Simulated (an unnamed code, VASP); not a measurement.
# TiO2 (Rutile) in two plane-wave programs, part 2 of 2

One calculation is typed for both programs; each brings its own data sets. How far apart do they land? The cell is taken from a series of runs on this material, whose earlier steps may have relaxed, scaled, displaced or heated it; both programs get it as it stands.

VASP 6.6.1 and the unnamed code.

So far: The structure; VASP: dielectric response, PBEsol.

**3. The unnamed code: dielectric response, PBEsol**

Level of this step: the unnamed code beside VASP: Kohn-Sham DFT, plane waves, PBEsol (unnamed code).

The unnamed code runs on its default PAW (the set named soft_2) files.

The same cell, functional and mesh now go to the unnamed code, which takes its cutoff from its data sets.

The input, input.yaml:

```yaml
crystal:
  lattice:
    - [4.5911712198, 0.0, 0.0]
    - [0.0, 4.5911712198, 0.0]
    - [0.0, 0.0, 2.9390585251]
  atoms:
    - { symbol: Ti, position: [0.0, 0.0, 0.0] }
    - { symbol: Ti, position: [0.5, 0.5, 0.5] }
    - { symbol: O, position: [0.3044398916, 0.3044398916, 0.0] }
    - { symbol: O, position: [0.1955601084, 0.8044398916, 0.5] }
    - { symbol: O, position: [0.6955601084, 0.6955601084, 0.0] }
    - { symbol: O, position: [0.8044398916, 0.1955601084, 0.5] }
kpoints:
  mp_grid: { grid: [5, 5, 8] }
scf:
  occupations: { method: fixed }
hamiltonian:
  xc: pbesol
  pseudopotentials: { kind: paw }
dielectric: {}
```

Started as:

```
$ dft run input.yaml --threads 4 --pin off --max-ram 8192MiB --backend cpu --events-out ev --progress --plain --runs-dir out
```

Numbers of over 12 decimals in the logs are rounded to 6 here.

The log of the run:

```text
Engine: dft, x86_64-unknown-linux-gnu
Pseudopotentials: kind: paw
Pseudopotential: Ti, paw, valence charge 12, recommended cutoff 420 eV (normal), Ti.paw
Pseudopotential: O, paw, valence charge 6, recommended cutoff 420 eV (normal), O.paw
Functional definition: PBEsol
  exchange = pbesol_x
  correlation = pbesol_c
Crystal: 6 atoms, lattice volume = 61.952 Å³
Basis set: ecut = 420 eV, 1185 PW (Γ), exchange–correlation on 64×64×40 points (8 copies of the dense FFT grid, shifted against one another)
Bands: 30, of which v1, the nominal top of the filled ones, is band 24 counted from 1 (23 counted from 0)
Symmetry: 16 space group operations
k-points: 63 of 200 (irreducible under 2 space group operations, time reversal used)
Non-local potential: Ti, projectors of the file, l = 0: 3, l = 1: 2, l = 2: 3, l = 3: 1
Non-local potential: O, projectors of the file, l = 0: 2, l = 1: 2, l = 2: 1
PAW form: soft (Blöchl's): semilocal exchange-correlation on the pseudo side does not see the compensation charge
PAW frozen core: Ti, regenerated for the run's functional, and the local potential with it (the file was generated under x = pbe(κ = 0.804, μ = 0.219515), c = pbe(β = 0.066725))
PAW frozen core: O, regenerated for the run's functional, and the local potential with it (the file was generated under x = pbe(κ = 0.804, μ = 0.219515), c = pbe(β = 0.066725))
PAW one-centre angular grid: Ti, 590 points (default); XC on 64 Gauss nodes
PAW one-centre angular grid: O, 110 points (default); XC on 64 Gauss nodes
Initial density: superposition of atomic densities (neutral atoms: chi_scale 0, normalization atom), corrected by the library's trained network
Initial wavefunctions: pseudopotential atomic-orbital guess
Functional: x = pbesol(κ = 0.804, μ = 0.123457), c = pbesol(β = 0.046)
SCF iter   1: F=—  HF=-7199.650027 eV  |F-HF|=—  |Δ(HF+E_count)|=         —  Δρ=1.95e-2  dr2=2.00e-1  ethr=1.77e-3  ⟨swp⟩=3.9  Hψ=7071  notcnv=0  defer=132
preconditioner: auto → Resta (q_TF=auto, 2.615 Å⁻¹)  ε∞=9.1  [insulator: Δε(μ)=1.682 eV  Ē_g=9.371 eV  n_scr=18 (ndim 8)  ℏωp=26.7 eV  f_vac=0.017  ε∞_Penn≈9.1]
SCF iter   2: F=—  HF=-7199.615840 eV  |F-HF|=—  |Δ(HF+E_count)|=   3.42e-2  Δρ=8.97e-3  dr2=4.50e-2  ethr=4.16e-4  ⟨swp⟩=2.0  Hψ=3228  notcnv=0  defer=241
SCF iter   3: F=—  HF=-7199.607905 eV  |F-HF|=—  |Δ(HF+E_count)|=   7.94e-3  Δρ=2.62e-3  dr2=3.43e-3  ethr=9.37e-5  ⟨swp⟩=2.0  Hψ=2690  notcnv=0  defer=240
SCF iter   4: F=—  HF=-7199.607291 eV  |F-HF|=—  |Δ(HF+E_count)|=   6.14e-4  Δρ=6.55e-4  dr2=1.91e-4  ethr=7.15e-6  ⟨swp⟩=2.0  Hψ=3312  notcnv=0  defer=252
SCF iter   5: F=—  HF=-7199.607333 eV  |F-HF|=—  |Δ(HF+E_count)|=   4.26e-5  Δρ=1.12e-4  dr2=8.67e-6  ethr=3.99e-7  ⟨swp⟩=2.8  Hψ=2861  notcnv=0  defer=229
SCF iter   6: F=—  HF=-7199.607336 eV  |F-HF|=—  |Δ(HF+E_count)|=   2.56e-6  Δρ=4.59e-5  dr2=1.09e-6  ethr=1.81e-8  ⟨swp⟩=2.0  Hψ=3269  notcnv=0  defer=86
SCF iter   7: F=—  HF=-7199.607335 eV  |F-HF|=—  |Δ(HF+E_count)|=   4.50e-7  Δρ=6.90e-6  dr2=3.29e-8  ethr=2.26e-9  ⟨swp⟩=2.6  Hψ=3273  notcnv=0  defer=86
SCF iter   8: F=—  HF=-7199.607336 eV  |F-HF|=—  |Δ(HF+E_count)|=   2.23e-8  Δρ=1.67e-6  dr2=2.76e-9  ethr=6.86e-11  ⟨swp⟩=2.5  Hψ=3106  notcnv=0  defer=86
SCF iter   9: F=—  HF=-7199.607336 eV  |F-HF|=—  |Δ(HF+E_count)|=  7.25e-10  Δρ=4.38e-7  dr2=1.35e-10  ethr=5.74e-12  ⟨swp⟩=2.1  Hψ=2590  notcnv=0  defer=86
SCF iter  10: F=-7199.607336 eV  HF=-7199.607336 eV  |F-HF|=9.09e-13  |Δ(HF+E_count)|=  2.91e-11  Δρ=7.51e-8  dr2=3.46e-12  ethr=1.00e-12  ⟨swp⟩=7.0  Hψ=5255  notcnv=0
SCF 1 converged in 10 iterations: F = -7199.607336 eV  dr2 = 3.46e-12
  greatest PAW one-centre occupation: 0.999 electrons in one spin orbital (limit 2), on the Ti atom at site 1 (counted from 0), in its partial waves of l = 0
NSCF: frozen V_eff on 6 k-points
DFPT response loops at Γ: preconditioner auto → Resta (q_TF=auto, 2.615 Å⁻¹)  ε∞=5.7 (no band partly filled); β = 1.00, the filter's whole step (`scf.mixing.beta` (0.50) is not read by the response loops at its default; to damp them type it under 1.00, their step now; it binds the ground state too); Broyden in place of MSR1
── the response to a field inside a basis, on 6×6×8 k-points: an SCF that follows is theirs, and a resumed run solves both again ──
Bands: 25, of which v1, the nominal top of the filled ones, is band 24 counted from 1 (23 counted from 0)
k-points: 24 of 288
Initial density: handed on by an earlier stage of this run
Initial wavefunctions: pseudopotential atomic-orbital guess (no wavefunctions were taken with the density)
Eigensolver: Dense (24 Hₖ)
SCF iter   1: F=—  HF=-7199.591999 eV  |F-HF|=—  |Δ(HF+E_count)|=         —  Δρ=4.40e-4  dr2=2.48e-5  ethr=1.00e-1
preconditioner: auto → Resta (q_TF=auto, 2.615 Å⁻¹)  ε∞=10.4  [insulator: Δε(μ)=2.033 eV  Ē_g=8.702 eV  n_scr=18 (ndim 8)  ℏωp=26.7 eV  f_vac=0.013  ε∞_Penn≈10.4]
SCF iter   2: F=—  HF=-7199.592001 eV  |F-HF|=—  |Δ(HF+E_count)|=   1.57e-6  Δρ=2.06e-4  dr2=1.33e-5  ethr=5.16e-8
SCF iter   3: F=—  HF=-7199.592001 eV  |F-HF|=—  |Δ(HF+E_count)|=   7.59e-7  Δρ=1.11e-4  dr2=1.98e-6  ethr=2.76e-8
SCF iter   4: F=—  HF=-7199.592002 eV  |F-HF|=—  |Δ(HF+E_count)|=   2.62e-7  Δρ=1.54e-5  dr2=1.10e-7  ethr=4.13e-9
SCF iter   5: F=-7199.592002 eV  HF=-7199.592002 eV  |F-HF|=2.91e-9  |Δ(HF+E_count)|=   5.79e-9  Δρ=4.14e-6  dr2=1.56e-8  ethr=2.29e-10
SCF 1 converged in 5 iterations: F = -7199.592002 eV  dr2 = 1.56e-8
DFPT response loops at Γ: preconditioner auto → Resta (q_TF=auto, 2.615 Å⁻¹)  ε∞=5.4 (no band partly filled); β = 1.00, the filter's whole step (`scf.mixing.beta` (0.50) is not read by the response loops at its default; to damp them type it under 1.00, their step now; it binds the ground state too); Broyden in place of MSR1
SCF converged after 10 iterations
Free energy (F): -7199.607336 eV
Harris-Foulkes:  -7199.607336 eV  (|F-HF|=9.09e-13)
Internal energy: -7199.607336 eV  (E = F + TS)
E sigma→0 (E₀):  -7199.607336 eV
Fermi energy:    9.118022 eV
--- Per-component energies (eV) ---
  E_band       = -388.985849
  E_kinetic    = 1244.333972
  E_local      = -3071.290464  (includes V_loc(G=0)·N_el)
  E_nonlocal   = 200.171263
  E_hartree    = 1166.290580
  E_xc         = -487.099993
  E_vxc        = -620.062152  (∫ρ·V_xc dr)
  E_paw        = -2648.709711  (= ΣΔE_a)
  E_vpaw       = -474.729708  (= ΣTr[D̂ρ^β])
  E_aug_tail   = 0.010070  (compensation charges beyond the density's cutoff)
  E_ewald      = -3603.732972
  E_core_change = 0.419920  (= ΣΔE_core)
  E_smearing   = -0.000000  (= −TS)
  E_closure    = 0.000000  (closes the sum)
  Σ components = -7199.607336   (vs F -7199.607336, Δ=0.00e0)
--- Band table (eV; the first three rows and the last of 63) ---
  k-point 0: bands = [... 20 lower, 8.4394, 8.6669, 8.6669, 9.1180, 10.9868, 11.2659, 11.5628, 11.6589, ... 2 higher]
  k-point 1: bands = [... 20 lower, 7.7916, 8.3511, 8.3511, 9.0412, 11.3731, 11.4252, 11.4559, 11.8581, ... 2 higher]
  k-point 2: bands = [... 20 lower, 7.3228, 7.6085, 7.6085, 8.6500, 11.3661, 11.6949, 11.9976, 12.2954, ... 2 higher]
  k-point 62: bands = [... 20 lower, 7.2858, 7.4673, 7.6307, 7.9500, 11.3156, 11.5621, 11.7672, 11.9217, ... 2 higher]
--- Dielectric response (ions clamped): 3 representative field directions + reference, inside a basis on a mesh of 288 k-points (Σ response iterations 15) ---
  ε∞ (high-frequency dielectric tensor):
        7.402997     0.000000     0.000000
        0.000000     7.402997     0.000000
        0.000000     0.000000     8.840022
  Born effective charges Z* (e; rows j = field, columns β = displacement):
    site 0:
         6.26332    1.00739    0.00000
         1.00739    6.26332    0.00000
         0.00000    0.00000    7.66304
    site 1:
         6.26332   -1.00739    0.00000
        -1.00739    6.26332    0.00000
         0.00000    0.00000    7.66304
    site 2:
        -3.13166   -1.79023   -0.00000
        -1.79023   -3.13166   -0.00000
        -0.00000   -0.00000   -3.83152
    site 3:
        -3.13166    1.79023   -0.00000
         1.79023   -3.13166   -0.00000
        -0.00000   -0.00000   -3.83152
    site 4:
        -3.13166   -1.79023   -0.00000
        -1.79023   -3.13166   -0.00000
        -0.00000   -0.00000   -3.83152
    site 5:
        -3.13166    1.79023   -0.00000
         1.79023   -3.13166   -0.00000
        -0.00000   -0.00000   -3.83152
  Z* charge neutrality: 6.388e-3 e pre-enforcement
  solved inside a basis spanned on kpoints, on 6×6×8 k-points, its susceptibility summed on 8×8×12: ε∞ is read to err by 2.6e-2, Z* by 4.1e-2 e (field_mesh: kpoints solves on kpoints); Z* is corrected for what the basis lacks
```

It took 14 s on 4 threads of Intel Xeon Platinum 8488C (Sapphire Rapids), shared host; peak memory 0.83 GiB.

In the SCF lines HF is the Harris–Foulkes energy and dr2 the Hartree energy of the density residual, in eV; the loop may stop once dr2 is under the threshold and the program's other checks hold. Hψ counts applications of the Hamiltonian.

**4. Side by side**

Known differences besides the potentials themselves: fixed occupations in the unnamed code, narrow Gaussian smearing in VASP; VASP's response is taken on the typed mesh, the unnamed code refines its own for the field response alone; the cutoff is 420 eV in the unnamed code and 520 eV in VASP; the unnamed code makes its cores anew for this functional, VASP keeps those of its PBE data sets. Total energies have different zeros and are not compared.

Compared:

```csv
quantity,unnamed code,VASP,difference
ε∞ xx,7.40,7.47,-0.94 %
ε∞ yy,7.40,7.47,-0.94 %
ε∞ zz,8.84,8.94,-1.07 %
```

**5. Summary of results**

* difference in ε∞ zz (dielectric response, PBEsol): -1.1 %

What this shows: The difference in ε∞ zz is -1.1 % (dielectric response, PBEsol), within the 5 % picked in this series as the mark of a large difference. How closely two codes agree says nothing of how well the functional describes the real material.

[Lines on the potential files, build, host, timing and source positions are cut from VASP's logs without a mark.]

[Logs are printed without paths, hosts, clocks, repeated set-up lines and the standing remarks that a program may print on its own settings, such as how far it seeks lower states.]

[Hosts, paths, dates, database ids (printed as entryN), source tags and the programs' standing remarks are cut or masked in the printed files.]

[VASP runs that did not converge can be left out without a line of their own.]
